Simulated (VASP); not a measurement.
# CdB2H8 (P1) in VASP: notebook

CdB2H8 is run at these levels: LDA; tasks: single point.

Everything below comes from runs of VASP 6.6.1. Logs are shortened: lines on timing, memory, paths and dates and some standing lists are left out, and cuts for length are marked.

## Step 1: The cell of the first run

The typed cell holds 22 atoms: a = 5.923 Å, b = 5.923 Å, c = 6.234 Å, α = 90.00°, β = 90.00°, γ = 90.00°.

## Step 2: Single point, LDA

Input file INCAR:

```
ALGO = Normal
EDIFF = 1E-7
ENCUT = 520
GGA = CA
ISIF = 2
ISMEAR = -1
LASPH = True
LCHARG = False
LREAL = Auto
LWAVE = False
NBANDS = 43
NELM = 100
PREC = Accurate
SIGMA = 0.05
```

Input file KPOINTS:

```
k-points
0
Gamma
  2 2 2
```

Input file POSCAR:

```
CdB2H8
1.0
    5.9234150000      0.0000000000      0.0000000000
    0.0000000000      5.9234150000      0.0000000000
    0.0000000000      0.0000000000      6.2339020000
Cd B H
2 4 16
Direct
    0.4958457241      0.4868306543      0.4952275477
   -0.0031400805      0.0038153666      0.9869580882
    0.2456184481      0.7540076122      0.7344035886
    0.7409745898      0.2417355529      0.7297355653
    0.7858304711      0.7530959759      0.2599976708
    0.2494338148      0.2584995311      0.2211937243
    0.0416313900      0.6947850184      0.8269619895
    0.8978435582      0.3818743073      0.7276341527
    0.6068289998      0.8351263587      0.2993309808
    0.4417046585      0.2116009093      0.2797926563
    0.3588132859      0.9045795373      0.8181392649
    0.7030403914      0.0862678033      0.8630709947
    0.7894770162      0.5336111010      0.3179389089
    0.2311335606      0.4666564811      0.2629813558
    0.3748513315      0.6226138131      0.8208342062
    0.5499867897      0.3391455773      0.7727583783
    0.9357102280      0.8274449790      0.3760726428
    0.0998241724      0.1729070139      0.3373489028
    0.2383591222      0.7693197252      0.5322027841
    0.7039351455      0.1490694135      0.5588634534
    0.8187675522      0.6875088104      0.0890613937
    0.2226249554      0.2295297561      0.0180464820
```

Potentials or basis: VASP PAW LDA potentials, release 64 (Cd, B, H).

The run is started by

```bash
cat potpaw_LDA.64/Cd/POTCAR potpaw_LDA.64/B/POTCAR potpaw_LDA.64/H/POTCAR > POTCAR
mpirun -np 1 vasp_std > vasp.out
```

OUTCAR:

```text
EDIFF = 1E-7
   ENCUT = 520
   GGA = CA
   ISIF = 2
   ISMEAR = -1
   LASPH = True
   LREAL = Auto
   NELM = 100
   PREC = Accurate

 ion  position               nearest neighbor table
   1  0.496  0.487  0.495-  16 1.97  13 2.08  10 2.14  14 2.14  19 2.28  15 2.30   4 2.52   6 2.62
                             3 2.63   5 2.75
   2  0.997  0.004  0.987-  22 1.90  12 1.97   7 2.10  21 2.24   6 2.58   5 2.58   3 2.62   4 2.62

   3  0.246  0.754  0.734-  15 1.22  11 1.23  19 1.26   7 1.38   2 2.62   1 2.63
   4  0.741  0.242  0.730-  20 1.22   8 1.25  12 1.26  16 1.30   1 2.52   2 2.62
   5  0.786  0.753  0.260-  21 1.15   9 1.19  17 1.23  13 1.35   2 2.58   1 2.75
   6  0.249  0.258  0.221-  10 1.23  18 1.25  14 1.26  22 1.29   2 2.58   1 2.62
   7  0.042  0.695  0.827-   3 1.38   2 2.10
   8  0.898  0.382  0.728-   4 1.25
   9  0.607  0.835  0.299-   5 1.19
  10  0.442  0.212  0.280-   6 1.23   1 2.14
  11  0.359  0.905  0.818-   3 1.23
  12  0.703  0.086  0.863-   4 1.26   2 1.97
  13  0.789  0.534  0.318-   5 1.35   1 2.08
  14  0.231  0.467  0.263-   6 1.26   1 2.14
  15  0.375  0.623  0.821-   3 1.22   1 2.30
  16  0.550  0.339  0.773-   4 1.30   1 1.97
  17  0.936  0.827  0.376-   5 1.23
  18  0.100  0.173  0.337-   6 1.25
  19  0.238  0.769  0.532-   3 1.26   1 2.28
  20  0.704  0.149  0.559-   4 1.22
  21  0.819  0.688  0.089-   5 1.15   2 2.24
  22  0.223  0.230  0.018-   6 1.29   2 1.90

  LATTYP: Found a simple tetragonal cell.
 ALAT       =     5.9234150000
 C/A-ratio  =     1.0524168913

  Lattice vectors:

 A1 = (   5.9234150000,   0.0000000000,   0.0000000000)
 A2 = (   0.0000000000,   5.9234150000,   0.0000000000)
 A3 = (   0.0000000000,   0.0000000000,   6.2339020000)

Analysis of symmetry for initial positions (statically):
=====================================================================
 Subroutine PRICEL returns:
 Original cell was already a primitive cell.

 Routine SETGRP: Setting up the symmetry group for a
 simple tetragonal supercell.

 Subroutine GETGRP returns: Found  1 space group operations
 (whereof  1 operations were pure point group operations)
 out of a pool of 16 trial point group operations.

The static configuration has the point symmetry C_1 .

Analysis of symmetry for dynamics (positions and initial velocities):
=====================================================================
 Subroutine PRICEL returns:
 Original cell was already a primitive cell.

 Routine SETGRP: Setting up the symmetry group for a
 simple tetragonal supercell.

 Subroutine GETGRP returns: Found  1 space group operations
 (whereof  1 operations were pure point group operations)
 out of a pool of 16 trial point group operations.

The dynamic configuration has the point symmetry C_1 .

 Subroutine INISYM returns: Found  1 space group operations
 (whereof  1 operations are pure point group operations),
 and found     1 'primitive' translations

----------------------------------------------------------------------------------------

                                     Primitive cell

  volume of cell :     218.7280

  direct lattice vectors                    reciprocal lattice vectors
     5.923415000  0.000000000  0.000000000     0.168821533  0.000000000  0.000000000
     0.000000000  5.923415000  0.000000000     0.000000000  0.168821533  0.000000000
     0.000000000  0.000000000  6.233902000     0.000000000  0.000000000  0.160413173

  length of vectors
     5.923415000  5.923415000  6.233902000     0.168821533  0.168821533  0.160413173

  position of ions in fractional coordinates (direct lattice)
     0.495845724  0.486830654  0.495227548
     0.996859919  0.003815367  0.986958088
     0.245618448  0.754007612  0.734403589
     0.740974590  0.241735553  0.729735565
     0.785830471  0.753095976  0.259997671
     0.249433815  0.258499531  0.221193724
[... 14 lines left out ...]
     0.818767552  0.687508810  0.089061394
     0.222624955  0.229529756  0.018046482

  ion indices of the primitive-cell ions
   primitive index   ion index
                 1           1
                 2           2
                 3           3
                 4           4
                 5           5
                 6           6
[... 14 lines left out ...]
                21          21
                22          22

----------------------------------------------------------------------------------------

 KPOINTS: k-points

Automatic generation of k-mesh.
 Grid dimensions read from file:
 generate k-points for:    2    2    2

 Generating k-lattice:

  Cartesian coordinates                     Fractional coordinates (reciprocal lattice)
     0.084410766  0.000000000  0.000000000     0.500000000  0.000000000  0.000000000
     0.000000000  0.084410766  0.000000000     0.000000000  0.500000000  0.000000000
     0.000000000  0.000000000  0.080206587     0.000000000  0.000000000  0.500000000

  Length of vectors
     0.084410766  0.084410766  0.080206587

  Shift w.r.t. Gamma in fractional coordinates (k-lattice)
     0.000000000  0.000000000  0.000000000

 Subroutine IBZKPT returns following result:
 ===========================================

 Found      8 irreducible k-points:

 Following reciprocal coordinates:
            Coordinates               Weight
  0.000000  0.000000  0.000000      1.000000
  0.500000  0.000000  0.000000      1.000000
  0.000000  0.500000  0.000000      1.000000
  0.500000  0.500000  0.000000      1.000000
  0.000000  0.000000  0.500000      1.000000
  0.500000  0.000000  0.500000      1.000000
  0.000000  0.500000  0.500000      1.000000
  0.500000  0.500000  0.500000      1.000000
   k-points           NKPTS =      8   k-points in BZ     NKDIM =      8   number of bands    NBANDS=     43
   number of dos      NEDOS =    301   number of ions     NIONS =     22
   total plane-waves  NPLWV = 110592
   dimension x,y,z NGX =    48 NGY =   48 NGZ =   48
   dimension x,y,z NGXF=    96 NGYF=   96 NGZF=   96
   ions per type =               2   4  16
   NGX,Y,Z   is equivalent  to a cutoff of  13.47, 13.47, 12.80 a.u.
   NGXF,Y,Z  is equivalent  to a cutoff of  26.94, 26.94, 25.60 a.u.
 SYSTEM =  unknown system
   PREC   = accura    normal or accurate (medium, high low for compatibility)
   ISTART =      0    job   : 0-new  1-cont  2-samecut
   ICHARG =      2    charge: 1-file 2-atom 10-const
   ISPIN  =      1    spin polarized calculation?
   LNONCOLLINEAR =      F non collinear calculations
   LSORBIT =      F    spin-orbit coupling
   LASPH  =      T    aspherical Exc in radial PAW
   ENCUT  =  520.0 eV  38.22 Ry    6.18 a.u.  11.01 11.01 11.59*2*pi/ulx,y,z
   NELM   =    100;   NELMIN=  2; NELMDL= -5     # of ELM steps
   EDIFF  = 0.1E-06   stopping-criterion for ELM
   LREAL  =      T    real-space projection
   EDIFFG = 0.1E-05   stopping-criterion for IOM
   NSW    =      0    number of steps for IOM
   IBRION =     -1    ionic relax: 0-MD 1-quasi-New 2-CG
   NFREE  =      0    steps in history (QN), initial steepest desc. (CG)
   ISIF   =      2    stress and relaxation
   ISYM   =      2    0-nonsym 1-usesym 2-fastsym
   POTIM  = 0.5000    time-step for ionic-motion
   TEBEG  =    0.0;   TEEND  =   0.0 temperature during run
   PSTRESS=    0.0 pullay stress
   NELECT =      52.0000    total number of electrons
   NUPDOWN=      -1.0000    fix difference up-down
   EMIN   =  10.00;   EMAX   =-10.00  energy-range for DOS
   EFERMI =   0.00;   METHOD = LEGACY
   ISMEAR =    -1;   SIGMA  =   0.05  broadening in eV -4-tet -1-fermi 0-gaus
   EFERMI_NEDOS =   21; number of points for ismear=-14 and -15
   IALGO  =     38    algorithm
   IMIX   =      4    mixing-type and parameters
     AMIX     =   0.40;   BMIX     =  1.00
     AMIX_MAG =   1.60;   BMIX_MAG =  1.00
  volume/ion in A,a.u.               =       9.94        67.09
  Fermi-wavevector in a.u.,A,eV,Ry     =   1.014163  1.916491 13.993959  1.028527
  Thomas-Fermi vector in A             =   2.147375
   LORBIT       =      0    0 simple, 1 ext, 2 COOP (PROOUT), +10 PAW based schemes
   GGA     = CA    functional components
   LHFCALC =     F    Hartree Fock is set to
   AEXX    =    0.0000 exact exchange contribution
   IVDW    =     0    specifies the selected vdW correction
   LEPSILON=     F    determine dielectric tensor
   LRPA    =     F    only Hartree local field effects (RPA)
 non-spin polarized calculation
  energy-cutoff  :      520.00
  volume of cell :      218.73
 maximum number of plane-waves:      5920
 NGX is ok and might be reduce to    48
   NGX = 23   NGY = 23   NGZ = 23

 number of electron      51.9999995 magnetization

 Free energy of the ion-electron system (eV)
  ---------------------------------------------------
  ext. energy  EPLUGINS =         0.00000000
  ---------------------------------------------------
  free energy    TOTEN  =       -86.42134361 eV

  energy without entropy =      -86.42134361  energy(sigma->0) =      -86.42134361

 E-fermi :  -1.7084     XC(G=0):  -8.2926

 val. band max:       -2.8561737143   @ k =   0.0000   0.0000   0.0000
 cond. band min:      -0.3737249200   @ k =   0.0000   0.0000   0.0000
 fundamental gap:      2.4824487943
 Fermi energy:        -1.7084379597

 k-point     1 :       0.0000    0.0000    0.0000
  band No.  band energies     occupation
      1     -11.0852      2.00000
      2     -10.6851      2.00000
      3     -10.4571      2.00000
      4     -10.3718      2.00000
      5     -10.0757      2.00000
      6     -10.0231      2.00000
[... 30 lines left out ...]
     37       6.0613      0.00000
     38       7.2576      0.00000

 k-point     2 :       0.5000    0.0000    0.0000
  band No.  band energies     occupation
      1     -10.8808      2.00000
      2     -10.7392      2.00000
      3     -10.4238      2.00000
      4     -10.3794      2.00000
      5     -10.1037      2.00000
      6     -10.0063      2.00000
[... 30 lines left out ...]
     37       5.4855      0.00000
     38       5.7163      0.00000

 k-point     3 :       0.0000    0.5000    0.0000
  band No.  band energies     occupation
      1     -10.8773      2.00000
      2     -10.6927      2.00000
      3     -10.4924      2.00000
      4     -10.3689      2.00000
      5     -10.1040      2.00000
      6      -9.9930      2.00000
[... 30 lines left out ...]
     37       5.5499      0.00000
     38       5.7533      0.00000

 k-point     4 :       0.5000    0.5000    0.0000
  band No.  band energies     occupation
      1     -10.8428      2.00000
      2     -10.6846      2.00000
      3     -10.4727      2.00000
      4     -10.4159      2.00000
      5     -10.0380      2.00000
      6      -9.9950      2.00000
[... 30 lines left out ...]
     37       5.5831      0.00000
     38       5.8473      0.00000

 k-point     5 :       0.0000    0.0000    0.5000
  band No.  band energies     occupation
      1     -10.8621      2.00000
      2     -10.7737      2.00000
      3     -10.4462      2.00000
      4     -10.4025      2.00000
      5     -10.0498      2.00000
      6     -10.0086      2.00000
[... 30 lines left out ...]
     37       5.4244      0.00000
     38       5.5975      0.00000

 k-point     6 :       0.5000    0.0000    0.5000
  band No.  band energies     occupation
      1     -10.8418      2.00000
      2     -10.7420      2.00000
      3     -10.4377      2.00000
      4     -10.3780      2.00000
      5     -10.0911      2.00000
      6      -9.9547      2.00000
[... 30 lines left out ...]
     37       5.3999      0.00000
     38       5.9232      0.00000

 k-point     7 :       0.0000    0.5000    0.5000
  band No.  band energies     occupation
      1     -10.8149      2.00000
      2     -10.7285      2.00000
      3     -10.4734      2.00000
      4     -10.3711      2.00000
      5     -10.0912      2.00000
      6     -10.0154      2.00000
[... 30 lines left out ...]
     37       5.6098      0.00000
     38       5.6804      0.00000

 k-point     8 :       0.5000    0.5000    0.5000
  band No.  band energies     occupation
      1     -10.8245      2.00000
      2     -10.6932      2.00000
      3     -10.4994      2.00000
      4     -10.3086      2.00000
      5     -10.0623      2.00000
      6      -9.9859      2.00000
[... 30 lines left out ...]
     37       5.5391      0.00000
     38       5.9208      0.00000
 [bands above 38 left out]

------------------------ aborting loop because EDIFF is reached ----------------------------------------

  FORCE on cell =-STRESS in cart. coord.  units (eV):
  Direction    XX          YY          ZZ          XY          YZ          ZX
  --------------------------------------------------------------------------------------
  -------------------------------------------------------------------------------------
  Total       -6.7261820     -3.6172395     -5.2476983     -2.9989205      0.5168513      0.7954891
  in kB      -49.2691313    -26.4961979    -38.4392716    -21.9670248      3.7859244      5.8269395
  external PRESSURE =     -38.0682003 kB  Pullay stress =       0.0000000 kB

 VOLUME and BASIS-vectors are now :
 -----------------------------------------------------------------------------
  energy-cutoff  :      520.00
  volume of cell :      218.73
      direct lattice vectors                 reciprocal lattice vectors
     5.923415000  0.000000000  0.000000000     0.168821533  0.000000000  0.000000000
     0.000000000  5.923415000  0.000000000     0.000000000  0.168821533  0.000000000
     0.000000000  0.000000000  6.233902000     0.000000000  0.000000000  0.160413173

 POSITION                                       TOTAL-FORCE (eV/Angst)
 -----------------------------------------------------------------------------------
      2.93710      2.88370      3.08720         0.066043      0.471549     -0.435695
      5.90482      0.02260      6.15260         0.000234     -0.525227     -0.035561
      1.45490      4.46630      4.57820        -0.809807     -0.152908      0.587081
      4.38910      1.43190      4.54910        -0.744809      0.624894     -0.410528
      4.65480      4.46090      1.62080        -0.019502     -1.198789      2.671105
      1.47750      1.53120      1.37890        -0.600388      0.603765      0.731318
[... 14 lines left out ...]
      4.84990      4.07240      0.55520         0.208278     -0.148214     -1.965263
      1.31870      1.35960      0.11250         0.626590      0.634303      0.525006
 -----------------------------------------------------------------------------------
    total drift:                                0.001656      0.001122     -0.000354

  FREE ENERGIE OF THE ION-ELECTRON SYSTEM (eV)
  ---------------------------------------------------
  free  energy   TOTEN  =       -86.4213436139 eV

  energy  without entropy=      -86.4213436138  energy(sigma->0) =      -86.42134361
```

It took 50 s on 1 thread of Intel Xeon 6975P-C (Granite Rapids), shared host; peak memory 0.28 GiB.

What came out:

| Property | Result |
| --- | --- |
| Free energy | -86.4213 eV |
| Pressure | -3.8 GPa |
| Largest force | 2.928 eV/Å |
| Band gap on the k mesh | 2.48 eV, direct |

Forces on the atoms (eV/Å):
```
Cd   0.066  0.472 -0.436
Cd   0.000 -0.525 -0.036
B   -0.810 -0.153  0.587
B   -0.745  0.625 -0.411
B   -0.020 -1.199  2.671
B   -0.600  0.604  0.731
H    1.568  0.521 -0.935
H   -0.324 -0.657  0.287
H   -0.654  0.477 -0.179
H    0.078 -0.880 -0.313
H   -0.480  0.554 -0.253
H    0.116  0.108  0.143
H   -0.059  0.812  0.042
H   -0.455 -0.120 -0.563
H   -0.133 -0.633 -0.129
H    0.734 -0.236  0.426
H   -0.097 -0.029 -0.404
H    0.477  0.007 -0.328
H   -0.037  0.036  0.704
H    0.540 -0.270 -0.166
H    0.208 -0.148 -1.965
H    0.627  0.634  0.525
```

Stress tensor (GPa, compression positive):
```
-4.93 -2.20  0.58
-2.20 -2.65  0.38
 0.58  0.38 -3.84
```

Caveat: the k points lie up to 0.53 Å⁻¹ apart; forces of over 1 eV/Å act on the atoms, so gaps and moduli don't describe the material at rest. As with any semilocal functional, this LDA gap is likely too small.

[end of part 1 of 2]
